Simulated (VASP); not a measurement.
# Gap, carriers and strain in CSO, part 6 of 11

Wanted: where the band edges of CSO lie, how heavy the carriers are and how strain moves the gap. The start is a computed cell from the Materials Project.

VASP 6.6.1, plane waves and PAW; the level of theory is named at each step.

So far, least gap on mesh and path (eV): step 3 (bands on a dense mesh, PBEsol) 4.90; step 5 (bands with spin-orbit coupling, PBEsol, spin-orbit coupling) 4.91; step 8 (bands on the mesh of the strain series, PBEsol) 4.90.

## 9. Strained cell, atoms relaxed, strain hydrostatic -0.5 %

Level of this step: PBEsol; plane waves and PAW (C, S, O) (VASP).

Strain can move atoms inside the cell where symmetry leaves them free, so a relaxation comes before the gap is read.

INCAR reads:

```
SYSTEM = CSO
PREC = Accurate
ENCUT = 520
EDIFF = 1E-06
NELM = 100
ISMEAR = 0
SIGMA = 0.02
LREAL = .FALSE.
ALGO = Normal
GGA = PS
NBANDS = 14
LORBIT = 11
LWAVE = .FALSE.
LCHARG = .FALSE.
KPAR = 4
IBRION = 2
NSW = 30
ISIF = 2
EDIFFG = -0.003
```

POSCAR reads:

```
CSO
1.0
    2.5877124200     -3.6097216950      0.0000000000
    2.5877124200      3.6097216950      0.0000000000
   -0.9263350500      0.0000000000      4.1209148850
C S O
1 1 1
Direct
    0.5803402995      0.5803402995      0.2484106748
    0.3135718326      0.3135718326      0.9962053842
    0.7818988679      0.7818988679      0.4386629410
```

KPOINTS reads:

```
Automatic mesh
0
Gamma
8 8 8
0 0 0
```

The projector-augmented-wave data sets are C, S and O (PBE family, release 64).

Started as:

```console
$ mpirun -np 4 vasp_std
```

The log of the run:

```text
[... set-up lines as in an earlier step ...]
 entering main loop
       N       E                     dE             d eps       ncg     rms          rms(c)
DAV:   1     0.852261781225E+02    0.85226E+02   -0.70503E+03  4200   0.947E+02
DAV:   2    -0.143751062238E+02   -0.99601E+02   -0.93507E+02  5922   0.205E+02
DAV:   3    -0.217352614987E+02   -0.73602E+01   -0.73130E+01  4980   0.617E+01
DAV:   4    -0.218186035594E+02   -0.83342E-01   -0.83311E-01  5118   0.784E+00
DAV:   5    -0.218201082082E+02   -0.15046E-02   -0.15046E-02  5214   0.998E-01    0.165E+01
DAV:   6    -0.207458468719E+02    0.10743E+01   -0.24981E+00  4434   0.168E+01    0.823E+00
DAV:   7    -0.205935241794E+02    0.15232E+00   -0.33890E-01  5058   0.700E+00    0.533E+00
DAV:   8    -0.205724961618E+02    0.21028E-01   -0.20492E-01  4968   0.295E+00    0.848E-01
DAV:   9    -0.205676087679E+02    0.48874E-02   -0.11562E-02  5286   0.111E+00    0.450E-01
DAV:  10    -0.205677517851E+02   -0.14302E-03   -0.49830E-03  4992   0.471E-01    0.153E-01
DAV:  11    -0.205677205983E+02    0.31187E-04   -0.18635E-04  5064   0.123E-01    0.324E-02
DAV:  12    -0.205677822613E+02   -0.61663E-04   -0.41232E-05  4752   0.526E-02    0.954E-03
DAV:  13    -0.205677919132E+02   -0.96519E-05   -0.84721E-06  5310   0.205E-02    0.393E-03
DAV:  14    -0.205677922626E+02   -0.34938E-06   -0.23663E-07  3816   0.510E-03
   1 F= -.20567792E+02 E0= -.20567792E+02  d E =-.205678E+02
 curvature:   0.00 expect dE= 0.000E+00 dE for cont linesearch  0.000E+00
 trial: gam= 0.00000 g(F)=  0.281E-01 g(S)=  0.000E+00 ort = 0.000E+00 (trialstep = 0.100E+01)
 search vector abs. value=  0.281E-01
 bond charge predicted
       N       E                     dE             d eps       ncg     rms          rms(c)
DAV:   1    -0.205195710432E+02    0.48221E-01   -0.56886E+00  4200   0.197E+01    0.988E-01
DAV:   2    -0.205236834260E+02   -0.41124E-02   -0.13735E-01  5280   0.299E+00    0.434E-01
DAV:   3    -0.205213731316E+02    0.23103E-02   -0.33220E-03  5226   0.603E-01    0.230E-01
DAV:   4    -0.205210116255E+02    0.36151E-03   -0.16156E-03  5178   0.354E-01    0.888E-02
DAV:   5    -0.205210136353E+02   -0.20097E-05   -0.49491E-05  4632   0.632E-02    0.347E-02
DAV:   6    -0.205210188257E+02   -0.51904E-05   -0.12120E-05  4656   0.256E-02    0.742E-03
DAV:   7    -0.205210194931E+02   -0.66739E-06   -0.77437E-07  4128   0.820E-03
   2 F= -.20521019E+02 E0= -.20521019E+02  d E =0.467728E-01
[... from here on, the cycles between the ionic steps are left out ...]
   3 F= -.20570243E+02 E0= -.20570243E+02  d E =-.245036E-02
   4 F= -.20559837E+02 E0= -.20559837E+02  d E =0.104057E-01
   5 F= -.20571101E+02 E0= -.20571101E+02  d E =-.858559E-03
   6 F= -.20571101E+02 E0= -.20571101E+02  d E =-.858286E-03
   7 F= -.20571100E+02 E0= -.20571100E+02  d E =0.128550E-05
   8 F= -.20571101E+02 E0= -.20571101E+02  d E =-.428600E-06
   9 F= -.20571101E+02 E0= -.20571101E+02  d E =0.467785E-06
 trial-energy change:    0.000000  1 .order    0.000000   -0.000001    0.000002
 step:   0.2083(harm=  0.2083)  dis= 0.00005  next Energy=   -20.571102 (dE=-0.170E-06)
 bond charge predicted
       N       E                     dE             d eps       ncg     rms          rms(c)
DAV:   1    -0.205711014257E+02   -0.67134E-06   -0.55770E-05  4200   0.613E-02    0.434E-03
DAV:   2    -0.205711014695E+02   -0.43784E-07   -0.15390E-06  3544   0.104E-02
  10 F= -.20571101E+02 E0= -.20571101E+02  d E =-.131986E-06
 curvature:  -0.16 expect dE=-0.571E-07 dE for cont linesearch -0.712E-09
 trial: gam= 0.30467 g(F)=  0.348E-06 g(S)=  0.000E+00 ort =-0.106E-06 (trialstep = 0.525E+00)
 search vector abs. value=  0.523E-06
 reached required accuracy - stopping structural energy minimisation
```

It took 66 s on 4 MPI ranks of Intel Xeon 6975P-C (Granite Rapids), shared host; peak memory 1.2 GiB; 3.6 min of CPU time.

From OUTCAR (step 9):

```text
   ENCUT  =  520.0 eV  38.22 Ry    6.18 a.u.   8.26  8.26  7.85*2*pi/ulx,y,z

   NELECT =      16.0000    total number of electrons

 E-fermi :  -2.5928

 k-point     1 :       0.0000    0.0000    0.0000
  band No.  band energies     occupation
    ...
      4      -6.9255      2.00000
      5      -6.8524      2.00000
      6      -6.6540      2.00000
      7      -2.9041      2.00000
      8      -2.7861      2.00000
      9       2.2088      0.00000
     10       2.2609      0.00000
     11       2.8814      0.00000
     12       5.7959      0.00000
     13       8.5485      0.00000
    ...

  Total        0.0504215     -0.1125795     -0.0395114      0.0000000      0.0000000     -0.0090528
  in kB        1.0493314     -2.3429148     -0.8222804      0.0000000      0.0000000     -0.1883991
  external PRESSURE =      -0.7052879 kB  Pullay stress =       0.0000000 kB

 POSITION                                       TOTAL-FORCE (eV/Angst)
 -----------------------------------------------------------------------------------
      2.77379      0.00000      1.02411        -0.001034      0.000000      0.000561
      0.69490      0.00000      4.10052         0.000486      0.000000     -0.001883
      3.64506      0.00000      1.81202         0.000547      0.000000      0.001322
 -----------------------------------------------------------------------------------
    total drift:                                0.000063      0.000000     -0.000401

  FREE ENERGIE OF THE ION-ELECTRON SYSTEM (eV)
  ---------------------------------------------------
  free  energy   TOTEN  =       -20.5711014695 eV

  energy  without entropy=      -20.5711014695  energy(sigma->0) =      -20.57110147

[... 4 parts as in an earlier step ...]

[... 13 further parts left out ...]
```

Step by step:

```csv
step,energy less that of the first step (eV),largest force (eV/Å)
1,0.0000,0.6125
2,0.0468,2.8406
3,-0.0025,0.3464
4,0.0080,1.2111
5,-0.0033,0.0033
6,-0.0033,0.0056
7,-0.0033,0.0204
8,-0.0033,0.0043
9,-0.0033,0.0093
10,-0.0033,0.0019
```

Final coordinates:

```xyz
3
Lattice="2.5877 -3.6097 0.0000 2.5877 3.6097 0.0000 -0.9263 0.0000 4.1209" Properties=species:S:1:pos:R:3 pbc="T T T"
C     2.7738    0.0000    1.0241
S     0.6949    0.0000    4.1005
O     3.6451    0.0000    1.8120
```

This step gave:

- SCF cycles: 51
- bands: 14
- Fermi energy: -2.593 eV
- pressure: -0.07053 GPa
- conduction bottom at k: -0.125, -0.125, 0.125
- least direct gap at k: -0.125, 0, 0.125
- gap on the k-mesh: 4.896 eV
- least direct gap on the k-mesh: 4.966 eV

The relaxation ends 1.1 meV an atom lower, with a largest force of 0.0019 eV/Å.

## 10. Bands of the strained cell, strain hydrostatic -0.5 %

The gap is read at the strained, relaxed geometry.

Edit INCAR of step 9 so:

```diff
@@ -10,3 +10,3 @@
 GGA = PS
-NBANDS = 14
+NBANDS = 21
 LORBIT = 11
@@ -15,5 +15,2 @@
 KPAR = 4
-IBRION = 2
-NSW = 30
 ISIF = 2
-EDIFFG = -0.003
```

POSCAR reads:

```
CSO
1.0
    2.5877124200     -3.6097216950      0.0000000000
    2.5877124200      3.6097216950      0.0000000000
   -0.9263350500      0.0000000000      4.1209148850
C S O
1 1 1
Direct
    0.5804349488      0.5804349488      0.2485150175
    0.3123704025      0.3123704025      0.9950502658
    0.7830056487      0.7830056487      0.4397137167
```

KPOINTS is that of step 9.

KPOINTS_OPT reads:

```
Line mode
16
Line-mode
Reciprocal
  0.00000000   0.00000000   0.00000000 GAMMA
  0.37847676   0.37847676  -0.54599140 Y

  0.37847676   0.37847676  -0.54599140 Y
  0.43642187   0.43642187  -0.47724065 F

  0.43642187   0.43642187  -0.47724065 F
  0.32053166   0.32053166   0.38525784 H

  0.32053166   0.32053166   0.38525784 H
  0.00000000   0.00000000   0.50000000 Z

  0.00000000   0.00000000   0.50000000 Z
  0.50000000  -0.50000000   0.50000000 I

  0.50000000  -0.50000000   0.50000000 I
  0.56357813  -0.43642187   0.47724065 F1

  0.67946834  -0.32053166  -0.38525784 H1
  0.62152324  -0.37847676  -0.45400860 Y1

  0.62152324  -0.37847676  -0.45400860 Y1
  0.50000000  -0.50000000   0.00000000 X

  0.50000000  -0.50000000   0.00000000 X
  0.00000000   0.00000000   0.00000000 GAMMA

  0.00000000   0.00000000   0.00000000 GAMMA
  0.50000000   0.00000000  -0.50000000 N

  0.50000000   0.00000000   0.00000000 M
  0.00000000   0.00000000   0.00000000 GAMMA
```

Started as:

```console
$ mpirun -np 4 vasp_std
```

The log of the run:

```text
[... set-up lines as in an earlier step ...]
 entering main loop
       N       E                     dE             d eps       ncg     rms          rms(c)
DAV:   1     0.716918285653E+02    0.71692E+02   -0.65873E+03  6308   0.631E+02
DAV:   2    -0.162497097720E+02   -0.87942E+02   -0.82863E+02  8269   0.155E+02
DAV:   3    -0.217308771673E+02   -0.54812E+01   -0.54260E+01  7804   0.383E+01
DAV:   4    -0.217804810230E+02   -0.49604E-01   -0.49586E-01  7976   0.432E+00
DAV:   5    -0.217811209915E+02   -0.63997E-03   -0.63995E-03  7974   0.477E-01    0.162E+01
DAV:   6    -0.207501783257E+02    0.10309E+01   -0.16674E+00  7333   0.111E+01    0.823E+00
DAV:   7    -0.205980432650E+02    0.15214E+00   -0.23397E-01  7476   0.467E+00    0.518E+00
DAV:   8    -0.205734710212E+02    0.24572E-01   -0.14457E-01  7669   0.192E+00    0.933E-01
DAV:   9    -0.205709882210E+02    0.24828E-02   -0.69126E-03  7851   0.631E-01    0.431E-01
DAV:  10    -0.205710657442E+02   -0.77523E-04   -0.31120E-03  7663   0.291E-01    0.142E-01
DAV:  11    -0.205710323721E+02    0.33372E-04   -0.17124E-04  7371   0.777E-02    0.310E-02
DAV:  12    -0.205710923701E+02   -0.59998E-04   -0.34225E-05  7261   0.336E-02    0.116E-02
DAV:  13    -0.205711007903E+02   -0.84201E-05   -0.70363E-06  8020   0.139E-02    0.732E-03
DAV:  14    -0.205711013346E+02   -0.54432E-06   -0.34036E-07  6316   0.397E-03
   1 F= -.20571101E+02 E0= -.20571101E+02  d E =-.929097E-34
 Start KPOINTS_OPT (optional k-point list driver)
k-point batch [1-150\176]
       N       E                     dE             ncg
DAV:   1    -0.961830004932E+04   -0.76221E+05     6308
DAV:   2    -0.219901525594E+05   -0.12372E+05     8256
DAV:   3    -0.227805030534E+05   -0.79035E+03     7857
DAV:   4    -0.227875412791E+05   -0.70382E+01     7749
DAV:   5    -0.227876336857E+05   -0.92407E-01     7958
DAV:   6    -0.227876354739E+05   -0.17882E-02     8004
DAV:   7    -0.227876355155E+05   -0.41669E-04     7948
DAV:   8    -0.227876355164E+05   -0.89388E-06     5090
k-point batch [151-176\176]
       N       E                     dE             ncg
DAV:   1     0.542783018530E+05   -0.86685E+04     1092
DAV:   2     0.520533156430E+05   -0.22250E+04     1465
DAV:   3     0.519074096296E+05   -0.14591E+03     1347
DAV:   4     0.519060359931E+05   -0.13736E+01     1355
DAV:   5     0.519060182706E+05   -0.17723E-01     1370
DAV:   6     0.519060179369E+05   -0.33364E-03     1433
DAV:   7     0.519060179293E+05   -0.76082E-05     1356
DAV:   8     0.519060179292E+05   -0.16042E-06      901
```

Wall time 38 s (4 MPI ranks); peak memory 1.8 GiB.

Parts of OUTCAR (step 10):

```text
   NELECT =      16.0000    total number of electrons

 E-fermi :  -2.5694

 k-point     1 :       0.0000    0.0000    0.0000
  band No.  band energies     occupation
    ...
      4      -6.9256      2.00000
      5      -6.8525      2.00000
      6      -6.6542      2.00000
      7      -2.9043      2.00000
      8      -2.7862      2.00000
      9       2.2086      0.00000
     10       2.2607      0.00000
     11       2.8809      0.00000
     12       5.7956      0.00000
     13       8.5485      0.00000
    ...

  Total        0.0510708     -0.1093284     -0.0382619      0.0000000      0.0000000     -0.0110789
  in kB        1.0628457     -2.2752557     -0.7962759      0.0000000      0.0000000     -0.2305646
  external PRESSURE =      -0.6695620 kB  Pullay stress =       0.0000000 kB

 POSITION                                       TOTAL-FORCE (eV/Angst)
 -----------------------------------------------------------------------------------
      2.77379      0.00000      1.02411        -0.000689      0.000000      0.000749
      0.69490      0.00000      4.10052         0.000652      0.000000     -0.001552
      3.64506      0.00000      1.81202         0.000037      0.000000      0.000803
 -----------------------------------------------------------------------------------
    total drift:                               -0.000334      0.000000     -0.000711

  FREE ENERGIE OF THE ION-ELECTRON SYSTEM (eV)
  ---------------------------------------------------
  free  energy   TOTEN  =       -20.5711013346 eV

  energy  without entropy=      -20.5711013346  energy(sigma->0) =      -20.57110133

[... 8 parts as in an earlier step ...]

[... 9 further parts left out ...]
```

Numbers from this step:

- SCF cycles: 14
- bands: 21
- Fermi energy: -2.569 eV
- pressure: -0.06696 GPa
- least gap on mesh and path: 4.884 eV
- least direct gap on mesh and path: 4.963 eV
- conduction bottom at k: 0.07570, 0.07570, -0.1092
- least direct gap at k: 0.07570, 0.07570, -0.1092

The electronic bands at the labelled points (eV, zero at the valence-band top; v1 is the highest filled band, c1 the lowest empty one):

```
          point     v4     v3     v2     v1    c1    c2    c3    c4
              Γ  -4.12  -3.92  -0.17  -0.05  4.94  5.00  5.62  8.53
0.47 of the way  -4.24  -4.00  -0.17  -0.10  5.01  5.14  6.98  8.41
              Y  -4.41  -4.18  -0.33  -0.29  5.33  5.48  7.41  9.19
0.47 of the way  -4.42  -4.29  -0.40  -0.38  5.46  5.61  7.59  9.18
              F  -4.43  -4.37  -0.46  -0.45  5.58  5.73  7.78  9.18
0.53 of the way  -4.35  -4.12  -0.28  -0.13  5.05  5.42  7.64  9.10
              H  -4.40  -4.03  -0.20  -0.12  5.12  5.24  7.20  9.23
0.53 of the way  -4.26  -4.23  -0.22  -0.05  5.13  5.42  7.70  8.60
              Z  -4.23  -4.17  -0.50   0.00  5.22  5.67  7.97  8.56
0.47 of the way  -4.30  -4.29  -0.50  -0.21  5.41  5.76  8.13  8.66
              I  -4.44  -4.36  -0.52  -0.47  5.63  5.79  7.85  9.14
0.47 of the way  -4.43  -4.36  -0.51  -0.46  5.62  5.78  7.83  9.15
             F1  -4.43  -4.37  -0.46  -0.45  5.58  5.73  7.78  9.18
     jump to H1  -4.40  -4.03  -0.20  -0.12  5.12  5.24  7.20  9.23
0.53 of the way  -4.41  -4.08  -0.27  -0.21  5.21  5.35  7.27  9.21
             Y1  -4.41  -4.18  -0.33  -0.29  5.33  5.48  7.41  9.19
0.47 of the way  -4.33  -4.02  -0.27  -0.25  5.17  5.24  7.31  9.51
              X  -4.16  -3.96  -0.21  -0.18  4.92  5.23  7.10  9.16
0.47 of the way  -4.14  -3.93  -0.19  -0.15  4.95  5.04  6.76  8.50
              Γ  -4.12  -3.92  -0.17  -0.05  4.94  5.00  5.62  8.53
0.47 of the way  -4.22  -3.94  -0.19  -0.09  4.97  5.05  6.76  8.38
              N  -4.27  -4.03  -0.16  -0.05  5.01  5.29  7.18  8.63
      jump to M  -4.28  -4.15  -0.41   0.00  5.13  5.49  7.99  8.67
0.47 of the way  -4.21  -4.11  -0.27  -0.07  5.04  5.24  6.65  8.60
              Γ  -4.12  -3.92  -0.17  -0.05  4.94  5.00  5.62  8.53
```

Of the projections kept (C, S, O), the largest for each band there; the rest of the weight can lie on other orbitals:

| point | v4 | v3 | v2 | v1 | c1 | c2 | c3 | c4 |
| --- | --- | --- | --- | --- | --- | --- | --- | --- |
| Γ | O 0.65 | S 0.47 | S 0.72 | S 0.70 | C 0.42 | C 0.46 | S 0.66 | C 0.47 |
| Y | O 0.61 | S 0.49 | S 0.66 | S 0.64 | C 0.51 | C 0.53 | S 0.48 | S 0.40 |
| F | O 0.61 | O 0.39 | S 0.65 | S 0.66 | C 0.48 | C 0.48 | S 0.48 | C 0.58 |
| H | O 0.61 | S 0.47 | S 0.65 | S 0.63 | C 0.55 | C 0.58 | S 0.49 | S 0.54 |
| Z | O 0.45 | O 0.64 | S 0.67 | S 0.70 | C 0.47 | C 0.47 | S 0.61 | C 0.46 |
| I | O 0.61 | O 0.45 | S 0.66 | S 0.66 | C 0.48 | C 0.47 | S 0.47 | C 0.66 |

Between step 8 and this run (strain hydrostatic -0.5 %) the value for the least gap on mesh and path moves from 4.90 eV to 4.88 eV.

## 11. Strained cell, atoms relaxed, strain hydrostatic 0.5 %

Edit INCAR of step 10 so:

```diff
@@ -10,3 +10,3 @@
 GGA = PS
-NBANDS = 21
+NBANDS = 14
 LORBIT = 11
@@ -15,2 +15,5 @@
 KPAR = 4
+IBRION = 2
+NSW = 30
 ISIF = 2
+EDIFFG = -0.003
```

POSCAR reads:

```
CSO
1.0
    2.6137195800     -3.6460003050      0.0000000000
    2.6137195800      3.6460003050      0.0000000000
   -0.9356449500      0.0000000000      4.1623311150
C S O
1 1 1
Direct
    0.5803402995      0.5803402995      0.2484106748
    0.3135718326      0.3135718326      0.9962053842
    0.7818988679      0.7818988679      0.4386629410
```

KPOINTS is that of step 10.

Started as:

```console
$ mpirun -np 4 vasp_std
```

The log of the run:

```text
[... set-up lines as in an earlier step ...]
 entering main loop
       N       E                     dE             d eps       ncg     rms          rms(c)
DAV:   1     0.851573590894E+02    0.85157E+02   -0.70093E+03  4200   0.946E+02
DAV:   2    -0.142046559798E+02   -0.99362E+02   -0.93543E+02  5948   0.202E+02
DAV:   3    -0.216553649504E+02   -0.74507E+01   -0.74042E+01  5016   0.614E+01
DAV:   4    -0.217399775105E+02   -0.84613E-01   -0.84583E-01  5100   0.786E+00
[...]
DAV:  12    -0.205677873046E+02   -0.59402E-04   -0.39681E-05  4812   0.521E-02    0.110E-02
DAV:  13    -0.205677996598E+02   -0.12355E-04   -0.10965E-05  5124   0.233E-02    0.424E-03
DAV:  14    -0.205677999559E+02   -0.29608E-06   -0.23179E-07  4062   0.488E-03
   1 F= -.20567800E+02 E0= -.20567800E+02  d E =-.205678E+02
[...]
2 F= -.20516970E+02 E0= -.20516970E+02  d E =0.508302E-01
[...]
3 F= -.20570248E+02 E0= -.20570248E+02  d E =-.244833E-02
[...]
4 F= -.20559365E+02 E0= -.20559365E+02  d E =0.108834E-01
[...]
5 F= -.20571120E+02 E0= -.20571120E+02  d E =-.871997E-03
[...]
reached required accuracy - stopping structural energy minimisation
```

Run time: 52 s. Hardware: 4 MPI ranks; peak memory 1.2 GiB.

From OUTCAR (step 11):

```text
  Total        0.0037038     -0.1171558     -0.0771817      0.0000000      0.0000000     -0.0269836
  in kB        0.0748031     -2.3660945     -1.5587726      0.0000000      0.0000000     -0.5449649
  external PRESSURE =      -1.2833547 kB  Pullay stress =       0.0000000 kB

 POSITION                                       TOTAL-FORCE (eV/Angst)
 -----------------------------------------------------------------------------------
      2.80080      0.00000      1.03357        -0.001915      0.000000     -0.001631
      0.71242      0.00000      4.15132         0.000881      0.000000     -0.000466
      3.67203      0.00000      1.82147         0.001034      0.000000      0.002097
 -----------------------------------------------------------------------------------
    total drift:                               -0.001460      0.000000     -0.001144

  FREE ENERGIE OF THE ION-ELECTRON SYSTEM (eV)
  ---------------------------------------------------
  free  energy   TOTEN  =       -20.5711202846 eV

  energy  without entropy=      -20.5711202846  energy(sigma->0) =      -20.57112028

[... 2 parts as in an earlier step ...]

[... 2 further parts left out ...]
[key lines of the parts left out:]
E-fermi :  -2.7748
```

The steps of the relaxation:

| step | energy less that of the first step (eV) | largest force (eV/Å) |
| --- | --- | --- |
| 1 | 0.0000 | 0.5952 |
| 2 | 0.0508 | 3.4534 |
| 3 | -0.0024 | 0.3425 |
| 4 | 0.0084 | 1.2990 |
| 5 | -0.0033 | 0.0025 |

The relaxed structure:

```cif
data_structure
_symmetry_space_group_name_H-M 'P 1'
_symmetry_Int_Tables_number 1
_cell_length_a 4.4861
_cell_length_b 4.4861
_cell_length_c 4.2662
_cell_angle_alpha 97.341
_cell_angle_beta 97.341
_cell_angle_gamma 108.729
_cell_volume 79.33
loop_
_atom_site_label
_atom_site_type_symbol
_atom_site_fract_x
_atom_site_fract_y
_atom_site_fract_z
_atom_site_occupancy
C1 C 0.58023 0.58023 0.24832 1
S2 S 0.31480 0.31480 0.99736 1
O3 O 0.78078 0.78078 0.43761 1
```

The relaxation ends 1.1 meV an atom lower, with a largest force of 0.0025 eV/Å.

(Continued in part 7 of 11.)

[Lines on the potential files, build, host, timing and source positions are cut from VASP's logs without a mark.]

[Logs are printed without paths, hosts, clocks, repeated set-up lines and the standing remarks that a program may print on its own settings, such as how far it seeks lower states.]

[Hosts, paths, dates, database ids (printed as entryN), source tags and the programs' standing remarks are cut or masked in the printed files.]

[In band tables of VASP the shares of atoms and orbitals are scaled to a sum of 1 inside the atoms' spheres.]
